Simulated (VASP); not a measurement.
# ZnAg (Pm-3m) in VASP: a series of runs

The runs below take ZnAg through single point, relaxation of cell and atoms, with PBEsol.

Program: VASP 6.6.1. These are calculated values, not measurements. Logs are shortened: lines on timing, memory, paths and dates and some standing lists are left out, and cuts for length are marked.

### Step 1. The cell of the first run

The structure is cubic, space group Pm-3m (No. 221). The conventional cell has a = 3.118 Å, b = 3.118 Å, c = 3.118 Å, α = 90.00°, β = 90.00°, γ = 90.00°. Within 3.6 Å of Zn (site symmetry m-3m) lie 8 Ag at 2.70 Å and 6 Zn at 3.12 Å. Ag (site symmetry m-3m) has 8 Zn at 2.70 Å and 6 Ag at 3.12 Å within 3.6 Å.

### Step 2. Single point, PBEsol

INCAR

```
PREC = Accurate
ENCUT = 520
EDIFF = 1E-7
ISMEAR = -1
SIGMA = 0.1
LREAL = False
LASPH = True
NELM = 60
ALGO = Normal
ISIF = 2
LWAVE = False
LCHARG = True
GGA = PS
LELF = True
LVHAR = True
NBANDS = 18
```

KPOINTS

```
regular mesh
0
Gamma
  12 12 12
```

POSCAR

```
ZnAg
1.0
    3.1183698664      0.0000000000      0.0000000000
    0.0000000000      3.1183698664      0.0000000000
    0.0000000000      0.0000000000      3.1183698664
Zn Ag
1 1
Direct
    0.5000000000      0.5000000000      0.5000000000
    0.0000000000      0.0000000000      0.0000000000
```

Potentials or basis: VASP PAW PBE potentials, release 64 (Zn, Ag).

Command:

```console
cat potpaw_PBE.64/Zn/POTCAR potpaw_PBE.64/Ag/POTCAR > POTCAR
mpirun -np 1 vasp_std > vasp.out
```

OUTCAR:

```text
PREC = Accurate
   ENCUT = 520
   EDIFF = 1E-7
   ISMEAR = -1
   LREAL = False
   LASPH = True
   NELM = 60
   ISIF = 2
   GGA = PS

 ion  position               nearest neighbor table
   1  0.500  0.500  0.500-   2 2.70   2 2.70   2 2.70   2 2.70   2 2.70   2 2.70   2 2.70   2 2.70

   2  0.000  0.000  0.000-   1 2.70   1 2.70   1 2.70   1 2.70   1 2.70   1 2.70   1 2.70   1 2.70

  LATTYP: Found a simple cubic cell.
 ALAT       =     3.1183698664

  Lattice vectors:

 A1 = (   3.1183698664,   0.0000000000,   0.0000000000)
 A2 = (   0.0000000000,   3.1183698664,   0.0000000000)
 A3 = (   0.0000000000,   0.0000000000,   3.1183698664)

Analysis of symmetry for initial positions (statically):
=====================================================================
 Subroutine PRICEL returns:
 Original cell was already a primitive cell.

 Routine SETGRP: Setting up the symmetry group for a
 simple cubic supercell.

 Subroutine GETGRP returns: Found 48 space group operations
 (whereof 48 operations were pure point group operations)
 out of a pool of 48 trial point group operations.

The static configuration has the point symmetry O_h .

Analysis of symmetry for dynamics (positions and initial velocities):
=====================================================================
 Subroutine PRICEL returns:
 Original cell was already a primitive cell.

 Routine SETGRP: Setting up the symmetry group for a
 simple cubic supercell.

 Subroutine GETGRP returns: Found 48 space group operations
 (whereof 48 operations were pure point group operations)
 out of a pool of 48 trial point group operations.

The dynamic configuration has the point symmetry O_h .

 Subroutine INISYM returns: Found 48 space group operations
 (whereof 48 operations are pure point group operations),
 and found     1 'primitive' translations

----------------------------------------------------------------------------------------

                                     Primitive cell

  volume of cell :      30.3237

  direct lattice vectors                    reciprocal lattice vectors
     3.118369866  0.000000000  0.000000000     0.320680369  0.000000000  0.000000000
     0.000000000  3.118369866  0.000000000     0.000000000  0.320680369  0.000000000
     0.000000000  0.000000000  3.118369866     0.000000000  0.000000000  0.320680369

  length of vectors
     3.118369866  3.118369866  3.118369866     0.320680369  0.320680369  0.320680369

  position of ions in fractional coordinates (direct lattice)
     0.500000000  0.500000000  0.500000000
     0.000000000  0.000000000  0.000000000

  ion indices of the primitive-cell ions
   primitive index   ion index
                 1           1
                 2           2

----------------------------------------------------------------------------------------

 KPOINTS: regular mesh

Automatic generation of k-mesh.
 Grid dimensions read from file:
 generate k-points for:   12   12   12

 Generating k-lattice:

  Cartesian coordinates                     Fractional coordinates (reciprocal lattice)
     0.026723364  0.000000000  0.000000000     0.083333333  0.000000000  0.000000000
     0.000000000  0.026723364  0.000000000     0.000000000  0.083333333  0.000000000
     0.000000000  0.000000000  0.026723364     0.000000000  0.000000000  0.083333333

  Length of vectors
     0.026723364  0.026723364  0.026723364

  Shift w.r.t. Gamma in fractional coordinates (k-lattice)
     0.000000000  0.000000000  0.000000000

 Subroutine IBZKPT returns following result:
 ===========================================

 Found     84 irreducible k-points:

 Following reciprocal coordinates:
            Coordinates               Weight
  0.000000  0.000000  0.000000      1.000000
  0.083333  0.000000  0.000000      6.000000
  0.166667  0.000000  0.000000      6.000000
  0.250000  0.000000  0.000000      6.000000
  0.333333  0.000000  0.000000      6.000000
  0.416667  0.000000  0.000000      6.000000
[... 16 lines left out ...]
  0.333333  0.333333  0.000000     12.000000
  0.416667  0.333333  0.000000     24.000000
 [... further k-points ...]
   k-points           NKPTS =     84   k-points in BZ     NKDIM =     84   number of bands    NBANDS=     18
   number of dos      NEDOS =    301   number of ions     NIONS =      2
   total plane-waves  NPLWV =  13824
   dimension x,y,z NGX =    24 NGY =   24 NGZ =   24
   dimension x,y,z NGXF=    48 NGYF=   48 NGZF=   48
   ions per type =               1   1
   NGX,Y,Z   is equivalent  to a cutoff of  12.79, 12.79, 12.79 a.u.
   NGXF,Y,Z  is equivalent  to a cutoff of  25.59, 25.59, 25.59 a.u.
 SYSTEM =  unknown system
   PREC   = accura    normal or accurate (medium, high low for compatibility)
   ISTART =      0    job   : 0-new  1-cont  2-samecut
   ICHARG =      2    charge: 1-file 2-atom 10-const
   ISPIN  =      1    spin polarized calculation?
   LNONCOLLINEAR =      F non collinear calculations
   LSORBIT =      F    spin-orbit coupling
   LASPH  =      T    aspherical Exc in radial PAW
   ENCUT  =  520.0 eV  38.22 Ry    6.18 a.u.   5.80  5.80  5.80*2*pi/ulx,y,z
   NELM   =     60;   NELMIN=  2; NELMDL= -5     # of ELM steps
   EDIFF  = 0.1E-06   stopping-criterion for ELM
   LREAL  =      F    real-space projection
   EDIFFG = 0.1E-05   stopping-criterion for IOM
   NSW    =      0    number of steps for IOM
   IBRION =     -1    ionic relax: 0-MD 1-quasi-New 2-CG
   NFREE  =      0    steps in history (QN), initial steepest desc. (CG)
   ISIF   =      2    stress and relaxation
   ISYM   =      2    0-nonsym 1-usesym 2-fastsym
   POTIM  = 0.5000    time-step for ionic-motion
   TEBEG  =    0.0;   TEEND  =   0.0 temperature during run
   PSTRESS=    0.0 pullay stress
   NELECT =      23.0000    total number of electrons
   NUPDOWN=      -1.0000    fix difference up-down
   EMIN   =  10.00;   EMAX   =-10.00  energy-range for DOS
   EFERMI =   0.00;   METHOD = LEGACY
   ISMEAR =    -1;   SIGMA  =   0.10  broadening in eV -4-tet -1-fermi 0-gaus
   EFERMI_NEDOS =   21; number of points for ismear=-14 and -15
   IALGO  =     38    algorithm
   IMIX   =      4    mixing-type and parameters
     AMIX     =   0.40;   BMIX     =  1.00
     AMIX_MAG =   1.60;   BMIX_MAG =  1.00
  volume/ion in A,a.u.               =      15.16       102.32
  Fermi-wavevector in a.u.,A,eV,Ry     =   1.492989  2.821339 30.327589  2.229015
  Thomas-Fermi vector in A             =   2.605446
   LORBIT       =      0    0 simple, 1 ext, 2 COOP (PROOUT), +10 PAW based schemes
   GGA     = PS    functional components
   LHFCALC =     F    Hartree Fock is set to
   AEXX    =    0.0000 exact exchange contribution
   IVDW    =     0    specifies the selected vdW correction
   LEPSILON=     F    determine dielectric tensor
   LRPA    =     F    only Hartree local field effects (RPA)
 non-spin polarized calculation
  energy-cutoff  :      520.00
  volume of cell :       30.32
 maximum number of plane-waves:       840
 NGX is ok and might be reduce to    24
   NGX = 11   NGY = 11   NGZ = 11

 number of electron      22.9999974 magnetization

 Free energy of the ion-electron system (eV)
  ---------------------------------------------------
  ext. energy  EPLUGINS =         0.00000000
  ---------------------------------------------------
  free energy    TOTEN  =        -5.02628824 eV

  energy without entropy =       -5.00958027  energy(sigma->0) =       -5.01793425

 E-fermi :   6.5598     XC(G=0): -12.4469

 val. band max:        6.5435684053   @ k =   0.5000   0.3333   0.3333
 cond. band min:       6.6089498295   @ k =   0.3333   0.3333   0.0000
 fundamental gap:      0.0653814242
 Fermi energy:         6.5597981369

 k-point     1 :       0.0000    0.0000    0.0000
  band No.  band energies     occupation
      1      -3.1885      2.00000
      2      -1.4517      2.00000
      3      -1.4517      2.00000
      4      -0.7839      2.00000
      5      -0.7839      2.00000
      6      -0.7839      2.00000
[... 10 lines left out ...]
     17      17.9016      0.00000
     18      26.0177      0.00000

 k-point     2 :       0.0833    0.0000    0.0000
  band No.  band energies     occupation
      1      -3.0706      2.00000
      2      -1.4271      2.00000
      3      -1.4176      2.00000
      4      -0.7857      2.00000
      5      -0.7857      2.00000
      6      -0.7738      2.00000
[... 10 lines left out ...]
     17      18.8267      0.00000
     18      25.5091      0.00000

 k-point     3 :       0.1667    0.0000    0.0000
  band No.  band energies     occupation
      1      -2.7245      2.00000
      2      -1.3576      2.00000
      3      -1.3229      2.00000
      4      -0.7902      2.00000
      5      -0.7902      2.00000
      6      -0.7460      2.00000
[... 10 lines left out ...]
     17      21.1356      0.00000
     18      24.5210      0.00000

 k-point     4 :       0.2500    0.0000    0.0000
  band No.  band energies     occupation
      1      -2.1792      2.00000
      2      -1.2563      2.00000
      3      -1.1836      2.00000
      4      -0.7946      2.00000
      5      -0.7946      2.00000
      6      -0.7070      2.00000
[... 375 lines left out ...]
      4      -0.8964      2.00000
      5      -0.7384      2.00000
      6       0.3640      2.00000
[... 10 lines left out ...]
     17      19.7142      0.00000
     18      20.8011      0.00000

 k-point    23 :       0.3333    0.3333    0.0000
  band No.  band energies     occupation
      1      -1.4279      2.00000
      2      -1.2625      2.00000
      3      -1.0214      2.00000
      4      -0.8772      2.00000
      5      -0.6998      2.00000
      6       0.0840      2.00000
[... 10 lines left out ...]
     17      21.1707      0.00000
     18      21.5811      0.00000

 k-point    24 :       0.4167    0.3333    0.0000
  band No.  band energies     occupation
      1      -1.4279      2.00000
      2      -1.3367      2.00000
      3      -1.0417      2.00000
      4      -0.9599      2.00000
      5      -0.6138      2.00000
      6       0.2235      2.00000
[... 10 lines left out ...]
     17      20.6489      0.00000
     18      21.0653      0.00000

 [... further k-points ...]

------------------------ aborting loop because EDIFF is reached ----------------------------------------

  FORCE on cell =-STRESS in cart. coord.  units (eV):
  Direction    XX          YY          ZZ          XY          YZ          ZX
  --------------------------------------------------------------------------------------
  -------------------------------------------------------------------------------------
  Total        0.0338745      0.0338745      0.0338745     -0.0000000     -0.0000000     -0.0000000
  in kB        1.7897825      1.7897825      1.7897825     -0.0000000     -0.0000000     -0.0000000
  external PRESSURE =       1.7897825 kB  Pullay stress =       0.0000000 kB

 VOLUME and BASIS-vectors are now :
 -----------------------------------------------------------------------------
  energy-cutoff  :      520.00
  volume of cell :       30.32
      direct lattice vectors                 reciprocal lattice vectors
     3.118369866  0.000000000  0.000000000     0.320680369  0.000000000  0.000000000
     0.000000000  3.118369866  0.000000000     0.000000000  0.320680369  0.000000000
     0.000000000  0.000000000  3.118369866     0.000000000  0.000000000  0.320680369

 POSITION                                       TOTAL-FORCE (eV/Angst)
 -----------------------------------------------------------------------------------
      1.55918      1.55918      1.55918         0.000000      0.000000      0.000000
      0.00000      0.00000      0.00000         0.000000      0.000000      0.000000
 -----------------------------------------------------------------------------------
    total drift:                                0.000000      0.000000     -0.000000

  FREE ENERGIE OF THE ION-ELECTRON SYSTEM (eV)
  ---------------------------------------------------
  free  energy   TOTEN  =        -5.0262882399 eV

  energy  without entropy=       -5.0095802678  energy(sigma->0) =       -5.01793425
```

It took 13 s on 1 thread of Intel Xeon 6975P-C (Granite Rapids), shared host; peak memory 0.17 GiB.

What came out:

| Quantity | Value |
| --- | --- |
| Free energy | -5.0263 eV |
| Pressure | 0.2 GPa |

Caveat: the PAW data sets were made with another functional, which shifts forces and pressure a little.

### Step 3. Relaxation of cell and atoms, PBEsol

This run uses another cell than the first one, of 15.72 Å³/atom, 1.037 times its volume.

INCAR

```
  PREC = Accurate
  ENCUT = 600
  EDIFF = 1E-6
  ISMEAR = -1
  SIGMA = 0.1
  LREAL = False
  LASPH = True
  NELM = 60
  ALGO = Normal
  ISIF = 3
  LWAVE = False
  LCHARG = False
  GGA = PS
  IBRION = 2
  NSW = 100
  EDIFFG = -0.002
```

KPOINTS is that of step 2.

POSCAR

```
ZnAg
1.0
    3.1560000000      0.0000000000      0.0000000000
    0.0000000000      3.1560000000      0.0000000000
    0.0000000000      0.0000000000      3.1560000000
Zn Ag
1 1
Direct
    0.5000000000      0.5000000000      0.5000000000
    0.0000000000      0.0000000000      0.0000000000
```

Potentials or basis: VASP PAW PBE potentials, release 64 (Zn, Ag).

Command:

```console
cat potpaw_PBE.64/Zn/POTCAR potpaw_PBE.64/Ag/POTCAR > POTCAR
mpirun -np 1 vasp_std > vasp.out
```

It took 50 s on 1 thread of Intel Xeon 6975P-C (Granite Rapids), shared host; peak memory 0.2 GiB.

It converged, with:

- Free energy: -5.0269 eV
- Relaxed volume: 15.18 Å³/atom
- Relaxed cell: a = 3.120 Å, b = 3.120 Å, c = 3.120 Å, α = 90.00°, β = 90.00°, γ = 90.00°
- Space group after relaxing (to 0.05 Å): Pm-3m (No. 221)
- Energy gained by relaxing: 6.4 meV/atom
- Ionic steps: 4
- Pressure after relaxing: 0.0 GPa

The path:
```csv
step,energy change (eV),largest force (eV/Å),pressure (GPa),volume (Å³)
1,0.0000,0.0000,-3.55,31.43
2,-0.0099,0.0000,1.91,29.88
3,-0.0127,0.0000,0.06,30.35
4,-0.0127,0.0000,0.00,30.37
```

Final structure:
```xyz
2
Lattice="3.1199 0.0000 0.0000 0.0000 3.1199 0.0000 0.0000 0.0000 3.1199" Properties=species:S:1:pos:R:3 pbc="T T T"
Zn    1.5600    1.5600    1.5600
Ag    0.0000    0.0000    0.0000
```

Levels at points of the mesh, in eV from the Fermi level:
| k point | band 10 | band 11 | band 12 | band 13 | band 14 | band 15 |
| --- | --- | --- | --- | --- | --- | --- |
| (0.00, 0.00, 0.00) | -4.35 | -4.35 | 5.41 | 5.41 | 5.41 | 10.76 |
| (0.50, 0.00, 0.00) | -5.22 | -4.50 | -2.62 | 10.78 | 10.78 | 11.05 |
| (0.50, 0.50, 0.00) | -3.98 | -1.73 | -1.73 | 1.60 | 2.35 | 11.02 |
| (0.50, 0.50, 0.50) | -3.94 | 1.82 | 4.16 | 4.16 | 4.16 | 4.87 |

Caveat: the PAW data sets were made with another functional, which shifts forces and pressure a little.
